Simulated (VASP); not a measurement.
Input of a VASP 6.6.1 run:

Contents of INCAR:

```
SYSTEM = ZnIr
PREC = Accurate
ENCUT = 520
EDIFF = 1E-6
ISMEAR = -1
SIGMA = 0.05
LREAL = .FALSE.
LASPH = .TRUE.
NELM = 100
ALGO = Normal
ISIF = 2
LWAVE = .FALSE.
LCHARG = .FALSE.
LDIPOL = .TRUE.
IDIPOL = 3
DIPOL = 0.5 0.5 0.500
GGA = PE
EFIELD = -0.1
LVHAR = .TRUE.
LVACPOTAV = .TRUE.
```

File KPOINTS:

```
regular mesh
0
G
  11 11 1
  0 0 0
```

POSCAR

```
ZnIr
1.0
    2.7771790596      0.0000000000      0.0000000000
   -1.3885895298      2.4051076165      0.0000000000
    0.0000000000      0.0000000000     25.4096551750
Zn Ir
3 3
Direct
    0.6666666700      0.3333333400      0.2951633916
    0.6666666700      0.3333333400      0.4590326783
    0.6666666700      0.3333333400      0.6229019651
    0.0000000000      0.0000000000      0.3770980349
    0.0000000000      0.0000000000      0.5409673217
    0.0000000000      0.0000000000      0.7048366084
```

Potentials or basis: VASP PAW PBE potentials, release 64 (Zn, Ir).

Command:

```bash
$ cat potpaw_PBE.64/Zn/POTCAR potpaw_PBE.64/Ir/POTCAR > POTCAR
$ mpirun -np 1 vasp_std > vasp.out
```

(1) What does it give for the band gap on the k mesh?

(2) Predict the largest force.

Results:

(1) none (metal or under the smearing width).

(2) 0.536 eV/Å.

Time and hardware: the VASP run behind this took 4.2 min on one MPI rank of Intel Xeon Platinum 8259CL (Skylake/Cascade Lake). The host was shared with other jobs.
